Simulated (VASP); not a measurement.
## ScCd: single point with PBE

Crystal: ScCd.

```
Cd Sc
1.0
     3.52626    0.00000    0.00000
     0.00000    3.52626    0.00000
     0.00000    0.00000    3.52626
Cd Sc
1 1
Direct
  0.04333 0.98484 0.02477
  0.50958 0.48058 0.50578
```

The cell comes from a database or a generator and needn't be the stable form of this composition.

```
Program             : VASP 6.6.1
Task                : single point
Functional          : PBE
Potentials or basis : VASP PAW PBE potentials, release 64 (Cd, Sc_sv)
Cutoff              : 520 eV
k mesh              : 5 × 5 × 5
Occupations         : fermi-dirac, width 0.05 eV
Spin                : no spin polarisation
```

| Item | Value |
| --- | --- |
| Pressure | 1.6 GPa |
| Largest force | 0.465 eV/Å |
| Band gap on the k mesh | none (metal or under the smearing width) |

Forces on the atoms (eV/Å):
```
Cd  -0.401 -0.052 -0.230
Sc   0.401  0.052  0.230
```

Stress tensor (GPa, compression positive):
```
1.47 0.08 0.33
0.08 1.65 0.04
0.33 0.04 1.59
```

Levels at points of the mesh, in eV from the Fermi level:
```tsv
k point	band 8	band 9	band 10	band 11	band 12	band 13	band 14	band 15	band 16	band 17
(0.00, 0.00, 0.00)	-8.51	-8.51	-7.38	0.09	0.12	2.39	2.39	2.40	4.93	4.95
```

Run time: 33 s on 1 thread of Intel(R) Xeon(R) Platinum 8488C (Sapphire Rapids) (shared host), peak memory 0.19 GiB.
